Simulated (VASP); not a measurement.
# CaZn3 (Pm-3m) in VASP: further runs, part 2 of 3

VASP 6.6.1.

### 3 Single point, PBEsol

This run uses another cell than the first one, of 19.96 Å³/atom.

INCAR

```
SYSTEM = CaZn3
  PREC = Accurate
  ENCUT = 520
  EDIFF = 1E-6
  ISMEAR = 1
  SIGMA = 0.15
  LREAL = .FALSE.
  LASPH = .TRUE.
  NELM = 80
  ALGO = Normal
  ISIF = 2
  LWAVE = .FALSE.
  LCHARG = .TRUE.
  GGA = PS
  LELF = .TRUE.
  LVHAR = .TRUE.
  NBANDS = 31
```

KPOINTS

```
Automatic mesh
0
G
  5 5 5
  0 0 0
```

POSCAR

```
CaZn3
1.0
    4.3057422643      0.0000000000      0.0000000000
    0.0000000000      4.3057422643      0.0000000000
    0.0000000000      0.0000000000      4.3057422643
Ca Zn
1 3
Direct
    0.0000000000      0.0000000000      0.0000000000
    0.5000000000      0.5000000000      0.0000000000
    0.5000000000      0.0000000000      0.5000000000
    0.0000000000      0.5000000000      0.5000000000
```

Potentials or basis: VASP PAW PBE potentials, release 64 (Ca_sv, Zn).

The run is started by

```sh
cat potpaw_PBE.64/Ca_sv/POTCAR potpaw_PBE.64/Zn/POTCAR > POTCAR
mpirun -np 1 vasp_std > vasp.out
```

OUTCAR:

```text
SYSTEM = CaZn3
   PREC = Accurate
   ENCUT = 520
   EDIFF = 1E-6
   ISMEAR = 1
   LREAL = .FALSE.
   LASPH = .TRUE.
   NELM = 80
   ISIF = 2
   GGA = PS

 ion  position               nearest neighbor table
   1  0.000  0.000  0.000-   2 3.04   3 3.04   4 3.04   3 3.04   4 3.04   2 3.04   4 3.04   4 3.04
                             2 3.04   3 3.04   3 3.04   2 3.04
   2  0.500  0.500  0.000-   1 3.04   3 3.04   4 3.04   3 3.04   4 3.04   1 3.04   3 3.04   3 3.04
                             1 3.04   4 3.04   4 3.04   1 3.04
   3  0.500  0.000  0.500-   1 3.04   2 3.04   4 3.04   1 3.04   2 3.04   2 3.04   4 3.04   2 3.04
                             1 3.04   4 3.04   1 3.04   4 3.04
   4  0.000  0.500  0.500-   1 3.04   2 3.04   3 3.04   1 3.04   2 3.04   1 3.04   3 3.04   1 3.04
                             2 3.04   3 3.04   2 3.04   3 3.04

  LATTYP: Found a simple cubic cell.
 ALAT       =     4.3057422643

  Lattice vectors:

 A1 = (   4.3057422643,   0.0000000000,   0.0000000000)
 A2 = (   0.0000000000,   4.3057422643,   0.0000000000)
 A3 = (   0.0000000000,   0.0000000000,   4.3057422643)

Analysis of symmetry for initial positions (statically):
=====================================================================
 Subroutine PRICEL returns:
 Original cell was already a primitive cell.

 Routine SETGRP: Setting up the symmetry group for a
 simple cubic supercell.

 Subroutine GETGRP returns: Found 48 space group operations
 (whereof 48 operations were pure point group operations)
 out of a pool of 48 trial point group operations.

The static configuration has the point symmetry O_h .

Analysis of symmetry for dynamics (positions and initial velocities):
=====================================================================
 Subroutine PRICEL returns:
 Original cell was already a primitive cell.

 Routine SETGRP: Setting up the symmetry group for a
 simple cubic supercell.

 Subroutine GETGRP returns: Found 48 space group operations
 (whereof 48 operations were pure point group operations)
 out of a pool of 48 trial point group operations.

The dynamic configuration has the point symmetry O_h .

 Subroutine INISYM returns: Found 48 space group operations
 (whereof 48 operations are pure point group operations),
 and found     1 'primitive' translations

----------------------------------------------------------------------------------------

                                     Primitive cell

  volume of cell :      79.8259

  direct lattice vectors                    reciprocal lattice vectors
     4.305742264  0.000000000  0.000000000     0.232247993  0.000000000  0.000000000
     0.000000000  4.305742264  0.000000000     0.000000000  0.232247993  0.000000000
     0.000000000  0.000000000  4.305742264     0.000000000  0.000000000  0.232247993

  length of vectors
     4.305742264  4.305742264  4.305742264     0.232247993  0.232247993  0.232247993

  position of ions in fractional coordinates (direct lattice)
     0.000000000  0.000000000  0.000000000
     0.500000000  0.500000000  0.000000000
     0.500000000  0.000000000  0.500000000
     0.000000000  0.500000000  0.500000000

  ion indices of the primitive-cell ions
   primitive index   ion index
                 1           1
                 2           2
                 3           3
                 4           4

----------------------------------------------------------------------------------------

 KPOINTS: Automatic mesh

[... 28 lines left out ...]
  0.400000  0.200000  0.000000     24.000000
  0.400000  0.400000  0.000000     12.000000
  0.200000  0.200000  0.200000      8.000000
  0.400000  0.200000  0.200000     24.000000
  0.400000  0.400000  0.200000     24.000000
  0.400000  0.400000  0.400000      8.000000
   k-points           NKPTS =     10   k-points in BZ     NKDIM =     10   number of bands    NBANDS=     31
   number of dos      NEDOS =    301   number of ions     NIONS =      4
   total plane-waves  NPLWV =  32768
   dimension x,y,z NGX =    32 NGY =   32 NGZ =   32
   dimension x,y,z NGXF=    64 NGYF=   64 NGZF=   64
   ions per type =               1   3
   NGX,Y,Z   is equivalent  to a cutoff of  12.36, 12.36, 12.36 a.u.
   NGXF,Y,Z  is equivalent  to a cutoff of  24.71, 24.71, 24.71 a.u.
 SYSTEM =  CaZn3
   PREC   = accura    normal or accurate (medium, high low for compatibility)
   ISTART =      0    job   : 0-new  1-cont  2-samecut
   ICHARG =      2    charge: 1-file 2-atom 10-const
   ISPIN  =      1    spin polarized calculation?
   LNONCOLLINEAR =      F non collinear calculations
   LSORBIT =      F    spin-orbit coupling
   LASPH  =      T    aspherical Exc in radial PAW
   ENCUT  =  520.0 eV  38.22 Ry    6.18 a.u.   8.01  8.01  8.01*2*pi/ulx,y,z
   NELM   =     80;   NELMIN=  2; NELMDL= -5     # of ELM steps
   EDIFF  = 0.1E-05   stopping-criterion for ELM
   LREAL  =      F    real-space projection
   EDIFFG = 0.1E-04   stopping-criterion for IOM
   NSW    =      0    number of steps for IOM
   IBRION =     -1    ionic relax: 0-MD 1-quasi-New 2-CG
   NFREE  =      0    steps in history (QN), initial steepest desc. (CG)
   ISIF   =      2    stress and relaxation
   ISYM   =      2    0-nonsym 1-usesym 2-fastsym
   POTIM  = 0.5000    time-step for ionic-motion
   TEBEG  =    0.0;   TEEND  =   0.0 temperature during run
   PSTRESS=    0.0 pullay stress
   NELECT =      46.0000    total number of electrons
   NUPDOWN=      -1.0000    fix difference up-down
   EMIN   =  10.00;   EMAX   =-10.00  energy-range for DOS
   EFERMI =   0.00;   METHOD = LEGACY
   ISMEAR =     1;   SIGMA  =   0.15  broadening in eV -4-tet -1-fermi 0-gaus
   EFERMI_NEDOS =   21; number of points for ismear=-14 and -15
   IALGO  =     38    algorithm
   IMIX   =      4    mixing-type and parameters
     AMIX     =   0.40;   BMIX     =  1.00
     AMIX_MAG =   1.60;   BMIX_MAG =  1.00
  volume/ion in A,a.u.               =      19.96       134.67
  Fermi-wavevector in a.u.,A,eV,Ry     =   1.362321  2.574413 25.251300  1.855918
  Thomas-Fermi vector in A             =   2.488821
   LORBIT       =      0    0 simple, 1 ext, 2 COOP (PROOUT), +10 PAW based schemes
   GGA     = PS    functional components
   LHFCALC =     F    Hartree Fock is set to
   AEXX    =    0.0000 exact exchange contribution
   IVDW    =     0    specifies the selected vdW correction
   LEPSILON=     F    determine dielectric tensor
   LRPA    =     F    only Hartree local field effects (RPA)
 non-spin polarized calculation
 Methfessel and Paxton  Order N= 1 SIGMA  =   0.15
  energy-cutoff  :      520.00
  volume of cell :       79.83
 maximum number of plane-waves:      2188
   NGX = 17   NGY = 17   NGZ = 17

 number of electron      46.0000078 magnetization

 Free energy of the ion-electron system (eV)
  ---------------------------------------------------
  ext. energy  EPLUGINS =         0.00000000
  ---------------------------------------------------
  free energy    TOTEN  =        -7.09924241 eV

  energy without entropy =       -7.09915063  energy(sigma->0) =       -7.09921181

 E-fermi :   2.5051     XC(G=0): -10.4200

 val. band max:        2.3656151782   @ k =   0.4000   0.4000   0.4000
 cond. band min:       2.5494697098   @ k =   0.4000   0.2000   0.2000
 fundamental gap:      0.1838545317
 Fermi energy:         2.5051124326

 k-point     1 :       0.0000    0.0000    0.0000
  band No.  band energies     occupation
      1     -38.0733      2.00000
      2     -19.2197      2.00000
      3     -19.2197      2.00000
      4     -19.2197      2.00000
      5      -5.5498      2.00000
      6      -4.9638      2.00000
[... 329 lines left out ...]
     30       8.2358      0.00000
     31       8.2358      0.00000

------------------------ aborting loop because EDIFF is reached ----------------------------------------

  FORCE on cell =-STRESS in cart. coord.  units (eV):
  Direction    XX          YY          ZZ          XY          YZ          ZX
  --------------------------------------------------------------------------------------
  -------------------------------------------------------------------------------------
  Total       -1.0532400     -1.0532400     -1.0532400      0.0000000      0.0000000     -0.0000000
  in kB      -21.1394583    -21.1394583    -21.1394583      0.0000000      0.0000000     -0.0000000
  external PRESSURE =     -21.1394583 kB  Pullay stress =       0.0000000 kB

 VOLUME and BASIS-vectors are now :
 -----------------------------------------------------------------------------
  energy-cutoff  :      520.00
  volume of cell :       79.83
      direct lattice vectors                 reciprocal lattice vectors
     4.305742264  0.000000000  0.000000000     0.232247993  0.000000000  0.000000000
     0.000000000  4.305742264  0.000000000     0.000000000  0.232247993  0.000000000
     0.000000000  0.000000000  4.305742264     0.000000000  0.000000000  0.232247993

 POSITION                                       TOTAL-FORCE (eV/Angst)
 -----------------------------------------------------------------------------------
      0.00000      0.00000      0.00000         0.000000      0.000000      0.000000
      2.15287      2.15287      0.00000         0.000000      0.000000      0.000000
      2.15287      0.00000      2.15287         0.000000      0.000000      0.000000
      0.00000      2.15287      2.15287         0.000000      0.000000      0.000000
 -----------------------------------------------------------------------------------
    total drift:                                0.000000     -0.000000     -0.000000

  FREE ENERGIE OF THE ION-ELECTRON SYSTEM (eV)
  ---------------------------------------------------
  free  energy   TOTEN  =        -7.0992424075 eV

  energy  without entropy=       -7.0991506252  energy(sigma->0) =       -7.09921181
```

OSZICAR:

```text
N       E                     dE             d eps       ncg     rms          rms(c)
DAV:   1     0.329415117255E+03    0.32942E+03   -0.22546E+04   620   0.200E+03
DAV:   2     0.127573572514E+02   -0.31666E+03   -0.30680E+03   620   0.406E+02
DAV:   3    -0.716784997924E+01   -0.19925E+02   -0.19539E+02   718   0.113E+02
DAV:   4    -0.785517586440E+01   -0.68733E+00   -0.68539E+00   928   0.161E+01
DAV:   5    -0.786183254496E+01   -0.66567E-02   -0.66559E-02   711   0.146E+00    0.469E+00
DAV:   6    -0.714014253628E+01    0.72169E+00   -0.35305E+00   783   0.256E+01    0.344E+00
DAV:   7    -0.711067372404E+01    0.29469E-01   -0.35419E-01   690   0.638E+00    0.164E+00
DAV:   8    -0.710032184494E+01    0.10352E-01   -0.21154E-02   721   0.123E+00    0.371E-01
DAV:   9    -0.709929298204E+01    0.10289E-02   -0.20699E-03   841   0.339E-01    0.382E-02
DAV:  10    -0.709924443295E+01    0.48549E-04   -0.28397E-04   786   0.103E-01    0.126E-02
DAV:  11    -0.709924190749E+01    0.25255E-05   -0.29123E-05   779   0.437E-02    0.733E-03
DAV:  12    -0.709924240746E+01   -0.49997E-06   -0.22260E-06   580   0.162E-02
   1 F= -.70992424E+01 E0= -.70992118E+01  d E =-.917823E-04
```

Run time: 17 s. Hardware: 1 thread of Intel Xeon Platinum 8259CL at 2.50GHz (Skylake/Cascade Lake), shared host; peak memory 0.18 GiB.

Results:

* Free energy: -7.0992 eV
* Pressure: -2.1 GPa
* Band gap on the k mesh: zero (bands 23 and 24 overlap by 1.12 eV)

Caveat: the PAW data sets were made with another functional, which shifts forces and pressure a little.

### 4 Single point, PBEsol

This run uses another cell than the first one, of 20.57 Å³/atom.

INCAR

```
ALGO = Normal
EDIFF = 1E-6
ENCUT = 520
GGA = PS
ISIF = 2
ISMEAR = 1
LASPH = True
LCHARG = False
LREAL = False
LWAVE = False
NBANDS = 31
NELM = 100
PREC = Accurate
SIGMA = 0.15
```

KPOINTS

```
k-points
0
Gamma
  5 5 5
```

POSCAR

```
CaZn3
1.0
    4.3492375543      0.0000000000      0.0000000000
    0.0000000000      4.3492375543      0.0000000000
    0.0000000000      0.0000000000      4.3492375543
Ca Zn
1 3
Direct
    0.0000000000      0.0000000000      0.0000000000
    0.5000000000      0.5000000000      0.0000000000
    0.5000000000      0.0000000000      0.5000000000
    0.0000000000      0.5000000000      0.5000000000
```

The run is started by

```sh
cat potpaw_PBE.64/Ca_sv/POTCAR potpaw_PBE.64/Zn/POTCAR > POTCAR
mpirun -np 1 vasp_std > vasp.out
```

It took 16 s on 1 thread of Intel Xeon Platinum 8259CL at 2.50GHz (Skylake/Cascade Lake), shared host; peak memory 0.18 GiB.

Results (log left out):

- Free energy: -7.0586 eV
- Pressure: -3.3 GPa
- Band gap on the k mesh: zero (bands 23 and 24 overlap by 1.12 eV)

Levels at points of the mesh, in eV from the Fermi level:
| k point | band 18 | band 19 | band 20 | band 21 | band 22 | band 23 | band 24 | band 25 | band 26 | band 27 |
| --- | --- | --- | --- | --- | --- | --- | --- | --- | --- | --- |
| (0.00, 0.00, 0.00) | -6.75 | -6.75 | -6.75 | -0.81 | -0.81 | 0.11 | 0.11 | 0.11 | 3.68 | 3.68 |

Caveat: the cell stands under tension; the PAW data sets were made with another functional, which shifts forces and pressure a little.

(Part 2 of 3 ends here.)
